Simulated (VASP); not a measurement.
# Si (Cmcm) in VASP: notebook

Runs on Si. Level: LDA. Tasks: single point.

Everything below comes from runs of VASP 6.6.1. Logs are shortened: lines on timing, memory, paths and dates and some standing lists are left out, and cuts for length are marked.

**1. The cell of the first run**

It takes space group Cmcm (No. 63, orthorhombic). The conventional cell has a = 4.087 Å, b = 6.091 Å, c = 6.289 Å, α = 90.00°, β = 90.00°, γ = 90.00°. Si (site symmetry m) has 4 Si at 2.18 to 2.42 Å within 2.9 Å.

**2. Single point, LDA (strain +0.0750 x Voigt [1, -1, 0, 0, 0, 0])**

Contents of INCAR:

```
PREC = Accurate
ENCUT = 520
EDIFF = 1E-6
ISMEAR = 0
SIGMA = 0.03
LREAL = False
LASPH = True
NELM = 100
ALGO = Normal
ISIF = 2
LWAVE = False
LCHARG = True
LELF = True
LVHAR = True
NBANDS = 16
```

Contents of KPOINTS:

```
Automatic mesh
0
Gamma
  12 12 6
```

Contents of POSCAR:

```
Si
1.0
    4.0871236343      0.0000000000      0.0000000000
   -2.0435618171      3.0456617940      0.0000000000
    0.0000000000      0.0000000000      6.2891202194
Si
4
Direct
    0.3333333333      0.6666666667      0.0630332926
    0.6666666667      0.3333333333      0.5630332926
    0.3333333333      0.6666666667      0.4369667074
    0.6666666667      0.3333333333      0.9369667074
```

Potentials or basis: VASP PAW LDA potentials, release 64 (Si).

The run is started by

```console
$ cat potpaw_LDA.64/Si/POTCAR > POTCAR
$ mpirun -np 1 vasp_std > vasp.out
```

OUTCAR:

```text
PREC = Accurate
   ENCUT = 520
   EDIFF = 1E-6
   ISMEAR = 0
   LREAL = False
   LASPH = True
   NELM = 100
   ISIF = 2

 ion  position               nearest neighbor table
   1  0.333  0.667  0.063-   4 2.18   3 2.35   4 2.42   4 2.42
   2  0.667  0.333  0.563-   3 2.18   4 2.35   3 2.42   3 2.42
   3  0.333  0.667  0.437-   2 2.18   1 2.35   2 2.42   2 2.42
   4  0.667  0.333  0.937-   1 2.18   2 2.35   1 2.42   1 2.42

  Warning from LATTYP: Monoclinic adjustment (A1->A3, A2->A1, A3->A2)!
  LATTYP: Found a base centered orthorhombic cell.
 ALAT       =     4.0871236343
 B/A-ratio  =     1.4903692995
 C/A-ratio  =     1.5387643688

  Lattice vectors:

 A1 = (   2.0435618171,  -3.0456617940,   0.0000000000)
 A2 = (   2.0435618172,   3.0456617940,   0.0000000000)
 A3 = (   0.0000000000,   0.0000000000,   6.2891202194)

Analysis of symmetry for initial positions (statically):
=====================================================================
 Subroutine PRICEL returns:
 Original cell was already a primitive cell.

 Routine SETGRP: Setting up the symmetry group for a
 base centered orthorhombic supercell.

 Subroutine GETGRP returns: Found  8 space group operations
 (whereof  4 operations were pure point group operations)
 out of a pool of  8 trial point group operations.

The static configuration has the point symmetry C_2h.
 The point group associated with its full space group is D_2h.

Analysis of symmetry for dynamics (positions and initial velocities):
=====================================================================
 Subroutine PRICEL returns:
 Original cell was already a primitive cell.

 Routine SETGRP: Setting up the symmetry group for a
 base centered orthorhombic supercell.

 Subroutine GETGRP returns: Found  8 space group operations
 (whereof  4 operations were pure point group operations)
 out of a pool of  8 trial point group operations.

The dynamic configuration has the point symmetry C_2h.
 The point group associated with its full space group is D_2h.

 Subroutine INISYM returns: Found  8 space group operations
 (whereof  4 operations are pure point group operations),
 and found     1 'primitive' translations

----------------------------------------------------------------------------------------

                                     Primitive cell

  volume of cell :      78.2869

  direct lattice vectors                    reciprocal lattice vectors
     4.087123634  0.000000000  0.000000000     0.244670847  0.164167933  0.000000000
    -2.043561817  3.045661794  0.000000000     0.000000000  0.328335865  0.000000000
     0.000000000  0.000000000  6.289120219     0.000000000  0.000000000  0.159004752

  length of vectors
     4.087123634  3.667724180  6.289120219     0.294643740  0.328335865  0.159004752

  position of ions in fractional coordinates (direct lattice)
     0.333333333  0.666666667  0.063033293
     0.666666667  0.333333333  0.563033293
     0.333333333  0.666666667  0.436966707
     0.666666667  0.333333333  0.936966707

  ion indices of the primitive-cell ions
   primitive index   ion index
                 1           1
                 2           2
                 3           3
                 4           4

----------------------------------------------------------------------------------------

 KPOINTS: Automatic mesh

Automatic generation of k-mesh.
 Grid dimensions read from file:
 generate k-points for:   12   12    6

 Generating k-lattice:

  Cartesian coordinates                     Fractional coordinates (reciprocal lattice)
     0.020389237  0.013680661  0.000000000     0.083333333 -0.000000000  0.000000000
     0.000000000  0.027361322  0.000000000     0.000000000  0.083333333  0.000000000
     0.000000000  0.000000000  0.026500792     0.000000000  0.000000000  0.166666667

  Length of vectors
     0.024553645  0.027361322  0.026500792

  Shift w.r.t. Gamma in fractional coordinates (k-lattice)
     0.000000000  0.000000000  0.000000000

 Subroutine IBZKPT returns following result:
 ===========================================

 Found    172 irreducible k-points:

 Following reciprocal coordinates:
            Coordinates               Weight
  0.000000  0.000000  0.000000      1.000000
  0.083333 -0.000000  0.000000      4.000000
  0.166667  0.000000  0.000000      4.000000
  0.250000 -0.000000  0.000000      4.000000
  0.333333 -0.000000  0.000000      4.000000
  0.416667 -0.000000  0.000000      4.000000
[... 16 lines left out ...]
  0.333333  0.166667  0.000000      4.000000
  0.416667  0.166667  0.000000      4.000000
 [... further k-points ...]
   k-points           NKPTS =    172   k-points in BZ     NKDIM =    172   number of bands    NBANDS=     16
   number of dos      NEDOS =    301   number of ions     NIONS =      4
   total plane-waves  NPLWV =  40320
   dimension x,y,z NGX =    30 NGY =   28 NGZ =   48
   dimension x,y,z NGXF=    60 NGYF=   56 NGZF=   96
   ions per type =               4
   NGX,Y,Z   is equivalent  to a cutoff of  12.20, 12.69, 12.69 a.u.
   NGXF,Y,Z  is equivalent  to a cutoff of  24.41, 25.38, 25.38 a.u.
 SYSTEM =  unknown system
   PREC   = accura    normal or accurate (medium, high low for compatibility)
   ISTART =      0    job   : 0-new  1-cont  2-samecut
   ICHARG =      2    charge: 1-file 2-atom 10-const
   ISPIN  =      1    spin polarized calculation?
   LNONCOLLINEAR =      F non collinear calculations
   LSORBIT =      F    spin-orbit coupling
   LASPH  =      T    aspherical Exc in radial PAW
   ENCUT  =  520.0 eV  38.22 Ry    6.18 a.u.   7.60  6.82 11.69*2*pi/ulx,y,z
   NELM   =    100;   NELMIN=  2; NELMDL= -5     # of ELM steps
   EDIFF  = 0.1E-05   stopping-criterion for ELM
   LREAL  =      F    real-space projection
   EDIFFG = 0.1E-04   stopping-criterion for IOM
   NSW    =      0    number of steps for IOM
   IBRION =     -1    ionic relax: 0-MD 1-quasi-New 2-CG
   NFREE  =      0    steps in history (QN), initial steepest desc. (CG)
   ISIF   =      2    stress and relaxation
   ISYM   =      2    0-nonsym 1-usesym 2-fastsym
   POTIM  = 0.5000    time-step for ionic-motion
   TEBEG  =    0.0;   TEEND  =   0.0 temperature during run
   PSTRESS=    0.0 pullay stress
   NELECT =      16.0000    total number of electrons
   NUPDOWN=      -1.0000    fix difference up-down
   EMIN   =  10.00;   EMAX   =-10.00  energy-range for DOS
   EFERMI =   0.00;   METHOD = LEGACY
   ISMEAR =     0;   SIGMA  =   0.03  broadening in eV -4-tet -1-fermi 0-gaus
   EFERMI_NEDOS =   21; number of points for ismear=-14 and -15
   IALGO  =     38    algorithm
   IMIX   =      4    mixing-type and parameters
     AMIX     =   0.40;   BMIX     =  1.00
     AMIX_MAG =   1.60;   BMIX_MAG =  1.00
  volume/ion in A,a.u.               =      19.57       132.08
  Fermi-wavevector in a.u.,A,eV,Ry     =   0.964314  1.822289 12.652072  0.929901
  Thomas-Fermi vector in A             =   2.093934
   LORBIT       =      0    0 simple, 1 ext, 2 COOP (PROOUT), +10 PAW based schemes
   GGA     = CA    functional components
   LHFCALC =     F    Hartree Fock is set to
   AEXX    =    0.0000 exact exchange contribution
   IVDW    =     0    specifies the selected vdW correction
   LEPSILON=     F    determine dielectric tensor
   LRPA    =     F    only Hartree local field effects (RPA)
 non-spin polarized calculation
 Gauss-broadening in eV      SIGMA  =   0.03
  energy-cutoff  :      520.00
  volume of cell :       78.29
 maximum number of plane-waves:      2136
   NGX = 15   NGY = 13   NGZ = 23

 number of electron      15.9999999 magnetization

 Free energy of the ion-electron system (eV)
  ---------------------------------------------------
  ext. energy  EPLUGINS =         0.00000000
  ---------------------------------------------------
  free energy    TOTEN  =       -23.29440138 eV

  energy without entropy =      -23.29427630  energy(sigma->0) =      -23.29433884

 E-fermi :   6.0592     XC(G=0):  -9.6925

 val. band max:        6.0341870376   @ k =   0.0000   0.5000   0.3333
 cond. band min:       6.0827614740   @ k =   0.0833  -0.0000   0.1667
 fundamental gap:      0.0485744364
 Fermi energy:         6.0592129022

 k-point     1 :       0.0000    0.0000    0.0000
  band No.  band energies     occupation
      1      -6.1591      2.00000
      2      -3.8336      2.00000
      3      -1.1443      2.00000
      4       4.5515      2.00000
      5       4.8410      2.00000
      6       5.9277      2.00000
[... 8 lines left out ...]
     15      11.6532      0.00000
     16      12.3771      0.00000

 k-point     2 :       0.0833   -0.0000    0.0000
  band No.  band energies     occupation
      1      -6.0827      2.00000
      2      -3.7563      2.00000
      3      -1.1017      2.00000
      4       3.8590      2.00000
      5       4.6578      2.00000
      6       5.5345      2.00000
[... 8 lines left out ...]
     15      11.2955      0.00000
     16      12.3990      0.00000

 k-point     3 :       0.1667    0.0000    0.0000
  band No.  band energies     occupation
      1      -5.8559      2.00000
      2      -3.5266      2.00000
      3      -1.0002      2.00000
      4       2.6279      2.00000
      5       4.2629      2.00000
      6       4.3809      2.00000
[... 8 lines left out ...]
     15      10.9999      0.00000
     16      12.2431      0.00000

 k-point     4 :       0.2500   -0.0000    0.0000
  band No.  band energies     occupation
      1      -5.4884      2.00000
      2      -3.1536      2.00000
      3      -0.9598      2.00000
      4       1.5763      2.00000
      5       2.9521      2.00000
      6       4.0820      2.00000
[... 8 lines left out ...]
     15      11.9480      0.00000
     16      12.8060      0.00000

 k-point     5 :       0.3333   -0.0000    0.0000
  band No.  band energies     occupation
      1      -5.0052      2.00000
      2      -2.6616      2.00000
      3      -1.2582      2.00000
      4       1.0888      2.00000
      5       1.7561      2.00000
      6       3.7606      2.00000
[... 8 lines left out ...]
     15      13.0170      0.00000
     16      13.0317      0.00000

 k-point     6 :       0.4167   -0.0000    0.0000
  band No.  band energies     occupation
      1      -4.4851      2.00000
      2      -2.1299      2.00000
      3      -1.8680      2.00000
      4       0.7926      2.00000
      5       1.1714      2.00000
      6       3.3007      2.00000
[... 8 lines left out ...]
     15      12.7759      0.00000
     16      13.3658      0.00000
[... 267 lines left out ...]
 k-point    21 :       0.1667    0.1667    0.0000
  band No.  band energies     occupation
      1      -5.1027      2.00000
      2      -2.7588      2.00000
      3      -0.9054      2.00000
      4       1.4805      2.00000
      5       2.5559      2.00000
      6       2.9807      2.00000
[... 8 lines left out ...]
     15      11.2931      0.00000
     16      12.6349      0.00000

 k-point    22 :       0.2500    0.1667    0.0000
  band No.  band energies     occupation
      1      -4.5981      2.00000
      2      -2.2420      2.00000
      3      -1.3645      2.00000
      4       1.2925      2.00000
      5       1.4848      2.00000
      6       2.5398      2.00000
[... 8 lines left out ...]
     15      11.1879      0.00000
     16      12.8678      0.00000

 k-point    23 :       0.3333    0.1667    0.0000
  band No.  band energies     occupation
      1      -4.0972      2.00000
      2      -1.9728      2.00000
      3      -1.7285      2.00000
      4       0.6579      2.00000
      5       1.4213      2.00000
      6       2.2986      2.00000
[... 8 lines left out ...]
     15      12.1251      0.00000
     16      12.7123      0.00000

 k-point    24 :       0.4167    0.1667    0.0000
  band No.  band energies     occupation
      1      -3.9618      2.00000
      2      -2.1504      2.00000
      3      -1.5943      2.00000
      4       0.4675      2.00000
      5       1.3937      2.00000
      6       2.3471      2.00000
[... 8 lines left out ...]
     15      12.4344      0.00000
     16      12.7045      0.00000

 [... further k-points ...]

------------------------ aborting loop because EDIFF is reached ----------------------------------------

  FORCE on cell =-STRESS in cart. coord.  units (eV):
  Direction    XX          YY          ZZ          XY          YZ          ZX
  --------------------------------------------------------------------------------------
  -------------------------------------------------------------------------------------
  Total       -5.3880068      8.0635232      0.1279306      0.0000000     -0.0000000      0.0000000
  in kB     -110.2679670    165.0236075      2.6181568      0.0000000     -0.0000000      0.0000000
  external PRESSURE =      19.1245991 kB  Pullay stress =       0.0000000 kB

 VOLUME and BASIS-vectors are now :
 -----------------------------------------------------------------------------
  energy-cutoff  :      520.00
  volume of cell :       78.29
      direct lattice vectors                 reciprocal lattice vectors
     4.087123634  0.000000000  0.000000000     0.244670847  0.164167933  0.000000000
    -2.043561817  3.045661794  0.000000000     0.000000000  0.328335865  0.000000000
     0.000000000  0.000000000  6.289120219     0.000000000  0.000000000  0.159004752

 POSITION                                       TOTAL-FORCE (eV/Angst)
 -----------------------------------------------------------------------------------
     -0.00000      2.03044      0.39642        -0.000000     -1.701342      0.256905
      2.04356      1.01522      3.54098         0.000000      1.701342      0.256905
     -0.00000      2.03044      2.74814        -0.000000     -1.701342     -0.256905
      2.04356      1.01522      5.89270         0.000000      1.701342     -0.256905
 -----------------------------------------------------------------------------------
    total drift:                               -0.000000      0.000000     -0.000000

  FREE ENERGIE OF THE ION-ELECTRON SYSTEM (eV)
  ---------------------------------------------------
  free  energy   TOTEN  =       -23.2944013759 eV

  energy  without entropy=      -23.2942763017  energy(sigma->0) =      -23.29433884
```

Run time: 2.6 min. Hardware: 1 thread of Intel Xeon Platinum 8259CL at 2.50GHz (Skylake/Cascade Lake), shared host; peak memory 0.26 GiB.

What came out:

* Free energy: -23.2944 eV
* Pressure: 1.9 GPa
* Largest force: 1.721 eV/Å
* Band gap on the k mesh: zero (band 8 reaches 6.43 eV, above the bottom of band 9 at 5.65 eV)

Forces in eV/Å, atoms in the order of the input:
```
Si   0.000 -1.701  0.257
Si   0.000  1.701  0.257
Si   0.000 -1.701 -0.257
Si   0.000  1.701 -0.257
```

Caveat: the cell differs from its parent crystal (strain +0.0750 x Voigt [1, -1, 0, 0, 0, 0]); forces of over 1 eV/Å act on the atoms, so gaps and moduli don't describe the material at rest.

**3. Single point, LDA (strain -0.0750 x Voigt [1, -1, 0, 0, 0, 0])**

Contents of INCAR:

```
PREC = Accurate
ENCUT = 520
EDIFF = 1E-6
ISMEAR = 0
SIGMA = 0.03
LREAL = F
LASPH = T
NELM = 60
ALGO = Normal
ISIF = 2
LWAVE = F
LCHARG = F
GGA = CA
NBANDS = 16
```

KPOINTS is that of step 2.

Edit POSCAR of step 2 so:

```diff
@@ -2,4 +2,4 @@
 1.0
-    4.0871236343      0.0000000000      0.0000000000
-   -2.0435618171      3.0456617940      0.0000000000
+    3.5168273132      0.0000000000      0.0000000000
+   -1.7584136566      3.5395528957      0.0000000000
     0.0000000000      0.0000000000      6.2891202194
```

Potentials or basis: VASP PAW LDA potentials, release 64 (Si).

The run is started by

```console
$ cat potpaw_LDA.64/Si/POTCAR > POTCAR
$ mpirun -np 1 vasp_std > vasp.out
```

It took 2.4 min on 1 thread of Intel Xeon Platinum 8259CL at 2.50GHz (Skylake/Cascade Lake), shared host; peak memory 0.26 GiB.

It converged, with:

```yaml
Free_energy: -23.3194 eV
Pressure: 1.7 GPa
Largest_force: 1.055 eV/Å
Band_gap_on_the_k_mesh: zero (band 8 reaches 6.66 eV, above the bottom of band 9 at 6.10 eV)
```

Forces on the atoms (eV/Å):
```
Si   0.000  1.040  0.178
Si   0.000 -1.040  0.178
Si   0.000  1.040 -0.178
Si   0.000 -1.040 -0.178
```

Stress tensor (GPa, compression positive):
```
 15.16   0.00   0.00
  0.00 -10.02   0.00
  0.00   0.00  -0.06
```

Levels at points of the mesh, in eV from the Fermi level:
```tsv
k point	band 4	band 5	band 6	band 7	band 8	band 9	band 10	band 11	band 12	band 13
(0.00, 0.00, 0.00)	-2.07	-1.01	-0.42	-0.39	-0.08	0.46	2.02	2.26	2.37	2.85
(0.50, 0.00, 0.00)	-6.21	-4.69	-3.69	-2.95	-1.83	-0.18	1.71	2.61	2.72	4.72
(0.00, 0.50, 0.00)	-5.86	-5.10	-3.17	-2.09	-0.51	1.40	2.96	3.44	3.88	3.99
(0.00, 0.00, 0.50)	-4.42	-1.39	-1.39	-0.43	-0.43	0.83	0.83	3.13	3.13	3.91
(0.50, 0.00, 0.50)	-7.45	-2.95	-2.95	-2.37	-2.37	0.39	0.39	1.56	1.56	5.20
(0.00, 0.50, 0.50)	-7.33	-2.79	-2.79	-1.46	-1.46	1.12	1.12	2.17	2.17	6.35
```

Caveat: the cell differs from its parent crystal (strain -0.0750 x Voigt [1, -1, 0, 0, 0, 0]); forces of over 1 eV/Å act on the atoms, so gaps and moduli don't describe the material at rest.

**4. Single point, LDA (strain +0.0875 x Voigt [1, -1, 0, 0, 0, 0])**

Contents of INCAR:

```
ALGO = Normal ; EDIFF = 1E-7
ENCUT = 520 ; GGA = CA
ISIF = 2 ; ISMEAR = 0
LASPH = T ; LCHARG = T
LELF = T ; LREAL = F
LVHAR = T ; LWAVE = F
NBANDS = 16 ; NELM = 60
PREC = Accurate ; SIGMA = 0.03
```

Contents of KPOINTS:

```
k-points
0
Gamma
  12 12 6
```

Edit POSCAR of step 3 so:

```diff
@@ -2,4 +2,4 @@
 1.0
-    3.5168273132      0.0000000000      0.0000000000
-   -1.7584136566      3.5395528957      0.0000000000
+    4.1346483277      0.0000000000      0.0000000000
+   -2.0673241639      3.0045042022      0.0000000000
     0.0000000000      0.0000000000      6.2891202194
```

The run is started by

```console
$ cat potpaw_LDA.64/Si/POTCAR > POTCAR
$ mpirun -np 1 vasp_std > vasp.out
```

It took 2.5 min on 1 thread of Intel Xeon Platinum 8259CL at 2.50GHz (Skylake/Cascade Lake), shared host; peak memory 0.26 GiB.

Results (log left out):

* Free energy: -23.1075 eV
* Pressure: 2.6 GPa
* Largest force: 2.115 eV/Å
* Band gap on the k mesh: zero (band 8 reaches 6.46 eV, above the bottom of band 9 at 5.56 eV)

Forces in eV/Å, atoms in the order of the input:
```
Si   0.000 -2.084  0.361
Si   0.000  2.084  0.361
Si   0.000 -2.084 -0.361
Si   0.000  2.084 -0.361
```

Stress tensor (GPa, compression positive):
```
-12.37   0.00   0.00
  0.00  19.87   0.00
  0.00   0.00   0.36
```

Levels at points of the mesh, in eV from the Fermi level:
| k point | band 4 | band 5 | band 6 | band 7 | band 8 | band 9 | band 10 | band 11 | band 12 | band 13 |
| --- | --- | --- | --- | --- | --- | --- | --- | --- | --- | --- |
| (0.00, 0.00, 0.00) | -1.44 | -1.18 | -0.06 | 0.19 | 0.44 | 0.64 | 1.44 | 2.46 | 3.01 | 3.49 |
| (0.50, 0.00, 0.00) | -5.62 | -4.72 | -2.98 | -2.02 | -0.57 | 1.24 | 3.18 | 3.33 | 3.80 | 4.28 |
| (0.00, 0.50, 0.00) | -6.23 | -4.22 | -3.83 | -2.93 | -2.10 | -0.46 | 1.23 | 2.37 | 2.88 | 5.51 |
| (0.00, 0.00, 0.50) | -4.15 | -0.82 | -0.82 | -0.47 | -0.47 | 1.51 | 1.51 | 2.34 | 2.34 | 4.84 |
| (0.50, 0.00, 0.50) | -7.04 | -2.47 | -2.47 | -1.48 | -1.48 | 1.43 | 1.43 | 2.07 | 2.07 | 6.11 |
| (0.00, 0.50, 0.50) | -7.23 | -3.16 | -3.16 | -2.13 | -2.13 | 0.08 | 0.08 | 1.98 | 1.98 | 5.07 |

Caveat: the cell differs from its parent crystal (strain +0.0875 x Voigt [1, -1, 0, 0, 0, 0]); forces of over 1 eV/Å act on the atoms, so gaps and moduli don't describe the material at rest.

**5. The runs side by side**

```tsv
cell	gap on the mesh (eV)	pressure (GPa)	largest force (eV/Å)
a = 4.087, b = 3.668, c = 6.289 Å, angles 90.0, 90.0, 123.9°, 4 atoms	none	1.9	1.72
a = 3.517, b = 3.952, c = 6.289 Å, angles 90.0, 90.0, 116.4°, 4 atoms	none	1.7	1.05
a = 4.135, b = 3.647, c = 6.289 Å, angles 90.0, 90.0, 124.5°, 4 atoms	none	2.6	2.11
```

Alike in all rows: task single point; level LDA; potentials or basis VASP PAW LDA potentials, release 64 (Si); no spin polarisation; k mesh 12 × 12 × 6; cutoff (eV) 520; smearing gaussian 0.03 eV.

Caveats: forces of over 1 eV/Å act on the atoms, so gaps and moduli don't describe the material at rest.

Total energies depend on the potentials used, so only differences within one code and one set of settings carry meaning.
